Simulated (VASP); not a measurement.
# RbBr (Fm-3m) in VASP: vibrations by perturbation theory with LDA

Aim: the vibrations by perturbation theory of RbBr with LDA.

Everything below comes from runs of VASP 6.6.1. Logs are shortened: lines on timing, memory, paths and dates and some standing lists are left out, and cuts for length are marked.

### Step 1. The cell of the first run

Symmetry: Fm-3m, No. 225, cubic system. The conventional cell has a = 6.669 Å, b = 6.669 Å, c = 6.669 Å, α = 90.00°, β = 90.00°, γ = 90.00°. Within 4.4 Å of Rb (site symmetry m-3m) lie 6 Br at 3.33 Å. Within 4.4 Å of Br (site symmetry m-3m) lie 6 Rb at 3.33 Å.

### Step 2. Vibrations by perturbation theory, LDA

The input, INCAR:

```
PREC = Accurate ; ENCUT = 520
EDIFF = 1E-8 ; ISMEAR = 0
SIGMA = 0.01 ; LREAL = F
LASPH = T ; NELM = 60
ALGO = Normal ; ISIF = 2
LWAVE = F ; LCHARG = F
IBRION = 8 ; NSW = 1
LEPSILON = T
```

The input, KPOINTS:

```
Automatic mesh
0
Gamma
  8 8 8
```

The input, POSCAR:

```
RbBr
1.0
    0.0000000000      3.3344048055      3.3344048055
    3.3344048055      0.0000000000      3.3344048055
    3.3344048055      3.3344048055      0.0000000000
Rb Br
1 1
Direct
    0.0000000000      0.0000000000      0.0000000000
    0.5000000000      0.5000000000      0.5000000000
```

Potentials or basis: VASP PAW LDA potentials, release 64 (Rb_sv, Br).

Run with:

```console
$ cat potpaw_LDA.64/Rb_sv/POTCAR potpaw_LDA.64/Br/POTCAR > POTCAR
$ mpirun -np 1 vasp_std > vasp.out
```

OUTCAR:

```text
PREC = Accurate
   ENCUT = 520
   EDIFF = 1E-8
   ISMEAR = 0
   LREAL = F
   LASPH = T
   NELM = 60
   ISIF = 2
   IBRION = 8
   NSW = 1
   LEPSILON = T

 ion  position               nearest neighbor table
   1  0.000  0.000  0.000-   2 3.33   2 3.33   2 3.33   2 3.33   2 3.33   2 3.33
   2  0.500  0.500  0.500-   1 3.33   1 3.33   1 3.33   1 3.33   1 3.33   1 3.33

  LATTYP: Found a face centered cubic cell.
 ALAT       =     6.6688096110

  Lattice vectors:

 A1 = (   0.0000000000,   3.3344048055,   3.3344048055)
 A2 = (   3.3344048055,   0.0000000000,   3.3344048055)
 A3 = (   3.3344048055,   3.3344048055,   0.0000000000)

Analysis of symmetry for initial positions (statically):
=====================================================================
 Subroutine PRICEL returns:
 Original cell was already a primitive cell.

 Routine SETGRP: Setting up the symmetry group for a
 face centered cubic supercell.

 Subroutine GETGRP returns: Found 48 space group operations
 (whereof 48 operations were pure point group operations)
 out of a pool of 48 trial point group operations.

The static configuration has the point symmetry O_h .

Analysis of symmetry for dynamics (positions and initial velocities):
=====================================================================
 Subroutine PRICEL returns:
 Original cell was already a primitive cell.

 Routine SETGRP: Setting up the symmetry group for a
 face centered cubic supercell.

 Subroutine GETGRP returns: Found 48 space group operations
 (whereof 48 operations were pure point group operations)
 out of a pool of 48 trial point group operations.

The dynamic configuration has the point symmetry O_h .

 Subroutine INISYM returns: Found 48 space group operations
 (whereof 48 operations are pure point group operations),
 and found     1 'primitive' translations

----------------------------------------------------------------------------------------

                                     Primitive cell

  volume of cell :      74.1455

  direct lattice vectors                    reciprocal lattice vectors
     0.000000000  3.334404806  3.334404806    -0.149951799  0.149951799  0.149951799
     3.334404806  0.000000000  3.334404806     0.149951799 -0.149951799  0.149951799
     3.334404806  3.334404806  0.000000000     0.149951799  0.149951799 -0.149951799

  length of vectors
     4.715560498  4.715560498  4.715560498     0.259724135  0.259724135  0.259724135

  position of ions in fractional coordinates (direct lattice)
     0.000000000  0.000000000  0.000000000
     0.500000000  0.500000000  0.500000000

  ion indices of the primitive-cell ions
   primitive index   ion index
                 1           1
                 2           2

----------------------------------------------------------------------------------------

 KPOINTS: Automatic mesh

Automatic generation of k-mesh.
 Grid dimensions read from file:
 generate k-points for:    8    8    8

 Generating k-lattice:

  Cartesian coordinates                     Fractional coordinates (reciprocal lattice)
[... 507 lines left out ...]

 Free energy of the ion-electron system (eV)
  ---------------------------------------------------
  ---------------------------------------------------
  free energy    TOTEN  =        -0.39188920 eV

  energy without entropy =       -0.39188920

------------------------ aborting loop because EDIFF is reached ----------------------------------------

--------------------------------------- Ionic step        2  -------------------------------------------

------------------------ aborting loop because EDIFF is reached ----------------------------------------

--------------------------------------- Ionic step        3  -------------------------------------------

------------------------ aborting loop because EDIFF is reached ----------------------------------------

 PIEZOELECTRIC TENSOR FIELD DIRECTION 3  (e Angst)
 -----------------------------------------------------------------------------
    -0.00014  0.00000  0.00000           (  0.00000  0.00000  0.00000)
     0.00000 -0.00014  0.00000           (  0.00000  0.00000 -0.00000)
     0.00000 -0.00000 -0.00066           (  0.00000 -0.00000  0.00000)

 PIEZOELECTRIC TENSOR FIELD DIRECTION 3  (C/m^2)
 -----------------------------------------------------------------------------
    -0.00003  0.00000  0.00000
     0.00000 -0.00003  0.00000
     0.00000 -0.00000 -0.00014

--------------------------------------- Ionic step        4  -------------------------------------------

------------------------ aborting loop because EDIFF is reached ----------------------------------------

[... ionic steps 5 to 6 ...]

--------------------------------------- Ionic step        7  -------------------------------------------

 Free energy of the ion-electron system (eV)
  ---------------------------------------------------
  ---------------------------------------------------
  free energy    TOTEN  =        -0.14502213 eV

  energy without entropy =       -0.14502213

------------------------ aborting loop because EDIFF is reached ----------------------------------------

 INTERNAL STRAIN TENSOR  FOR ION    2  DIRECTION 1   (eV/Angst):
 -----------------------------------------------------------------------------
    -0.00698 -0.00000  0.00000
    -0.00000  0.00193  0.00000
     0.00000  0.00000  0.00193

 MACROSCOPIC STATIC DIELECTRIC TENSOR (including local field effects in DFT)
 ------------------------------------------------------
           2.730960     0.000000     0.000000
           0.000000     2.730960     0.000000
          -0.000000     0.000000     2.730960
 ------------------------------------------------------

 PIEZOELECTRIC TENSOR (including local field effects)  for field in x, y, z        (e  Angst)
          XX          YY          ZZ          XY          YZ          ZX
  --------------------------------------------------------------------------------
  x     0.00000     0.00000     0.00000     0.00000     0.00000     0.00000
  y     0.00000     0.00000     0.00000     0.00000     0.00000     0.00000
  z     0.00000     0.00000     0.00000     0.00000     0.00000     0.00000

 PIEZOELECTRIC TENSOR (including local field effects)  for field in x, y, z        (C/m^2)
          XX          YY          ZZ          XY          YZ          ZX
  --------------------------------------------------------------------------------
  x     0.00000     0.00000     0.00000     0.00000     0.00000     0.00000
  y     0.00000     0.00000     0.00000     0.00000     0.00000     0.00000
  z     0.00000     0.00000     0.00000     0.00000     0.00000     0.00000

 BORN EFFECTIVE CHARGES (including local field effects) (in |e|, cummulative output)
 ---------------------------------------------------------------------------------
 ion    1
    1     1.14078     0.00000     0.00000
    2     0.00000     1.14078     0.00000
    3     0.00000     0.00000     1.14078
 ion    2
    1    -1.14078     0.00000     0.00000
    2     0.00000    -1.14078     0.00000
    3     0.00000     0.00000    -1.14078

 INTERNAL STRAIN TENSOR FOR ION    2 for displacements in x,y,z  (eV/Angst):
          X           Y           Z          XY          YZ          ZX
  --------------------------------------------------------------------------------
  x     0.00000     0.00000     0.00000     0.00000     0.00000     0.00000
  y     0.00000     0.00000     0.00000     0.00000     0.00000     0.00000
  z     0.00000     0.00000     0.00000     0.00000     0.00000     0.00000

 SECOND DERIVATIVES (NOT SYMMETRIZED)
 ------------------------------------
               1X          1Y          1Z          2X          2Y          2Z
  1X    -1.525771    0.000000    0.000000    1.525771    0.000000    0.000000
  1Y     0.000000   -1.525771    0.000000    0.000000    1.525771    0.000000
  1Z     0.000000    0.000000   -1.525771    0.000000    0.000000    1.525771
  2X     1.519147    0.000000    0.000000   -1.519147    0.000000    0.000000
  2Y     0.000000    1.519147    0.000000    0.000000   -1.519147    0.000000
  2Z     0.000000    0.000000    1.519147    0.000000    0.000000   -1.519147

 Eigenvectors and eigenvalues of the dynamical matrix
 ----------------------------------------------------

   1 f  =    3.001600 THz    18.859610 2PiTHz  100.122604 cm-1    12.413615 meV
             X         Y         Z           dx          dy          dz
      0.000000  0.000000  0.000000    -0.695891    0.000000   -0.000000
      3.334405  3.334405  3.334405     0.718148    0.000000   -0.000000
[... 21 lines left out ...]
   6 f/i=    0.003263 THz     0.020502 2PiTHz    0.108840 cm-1     0.013494 meV
             X         Y         Z           dx          dy          dz
      0.000000  0.000000  0.000000    -0.144173   -0.633189    0.306630
      3.334405  3.334405  3.334405    -0.139705   -0.613565    0.297127

--------------------------------------------------------------------------------------------------------

 MACROSCOPIC STATIC DIELECTRIC TENSOR IONIC CONTRIBUTION
 ------------------------------------------------------
           2.086101    -0.000000     0.000000
          -0.000000     2.086101     0.000000
           0.000000     0.000000     2.086101
 ------------------------------------------------------

 ELASTIC MODULI CONTR FROM IONIC RELAXATION (kBar)
 Direction    XX          YY          ZZ          XY          YZ          ZX
 --------------------------------------------------------------------------------
 XX           0.0000      0.0000      0.0000      0.0000      0.0000      0.0000
 YY           0.0000      0.0000      0.0000      0.0000      0.0000      0.0000
 ZZ           0.0000      0.0000      0.0000      0.0000      0.0000      0.0000
 XY           0.0000      0.0000      0.0000      0.0000      0.0000      0.0000
 YZ           0.0000      0.0000      0.0000      0.0000      0.0000      0.0000
 ZX           0.0000      0.0000      0.0000      0.0000      0.0000      0.0000
 --------------------------------------------------------------------------------

 PIEZOELECTRIC TENSOR IONIC CONTR  for field in x, y, z        (C/m^2)
          XX          YY          ZZ          XY          YZ          ZX
  --------------------------------------------------------------------------------
  x     0.00000     0.00000     0.00000     0.00000     0.00000     0.00000
  y     0.00000     0.00000     0.00000     0.00000     0.00000     0.00000
  z     0.00000     0.00000     0.00000     0.00000     0.00000     0.00000
```

It took 8.7 min on 1 thread of Intel Xeon Platinum 8375C at 2.90GHz (Ice Lake), shared host; peak memory 0.32 GiB.

What came out:

| Quantity | Value |
| --- | --- |
| Electronic dielectric tensor (diagonal) | 2.73 |
| Born charges (mean of the diagonal) | Rb +1.14; Br -1.14 e |
| Highest phonon frequency at Γ, LO-TO splitting left out | 100 cm⁻¹ |

Phonon frequencies in cm⁻¹ (negative: imaginary):
| q point | frequencies |
| --- | --- |
| (0.000, 0.000, 0.000) | 0 0 0 100 100 100 |

Electronic dielectric tensor:
```
2.73 0.00 0.00
0.00 2.73 0.00
0.00 0.00 2.73
```

Born effective charge tensors (e):
atom 1, Rb
```
1.14 0.00 0.00
0.00 1.14 0.00
0.00 0.00 1.14
```
atom 2, Br
```
-1.14  0.00  0.00
 0.00 -1.14  0.00
 0.00  0.00 -1.14
```
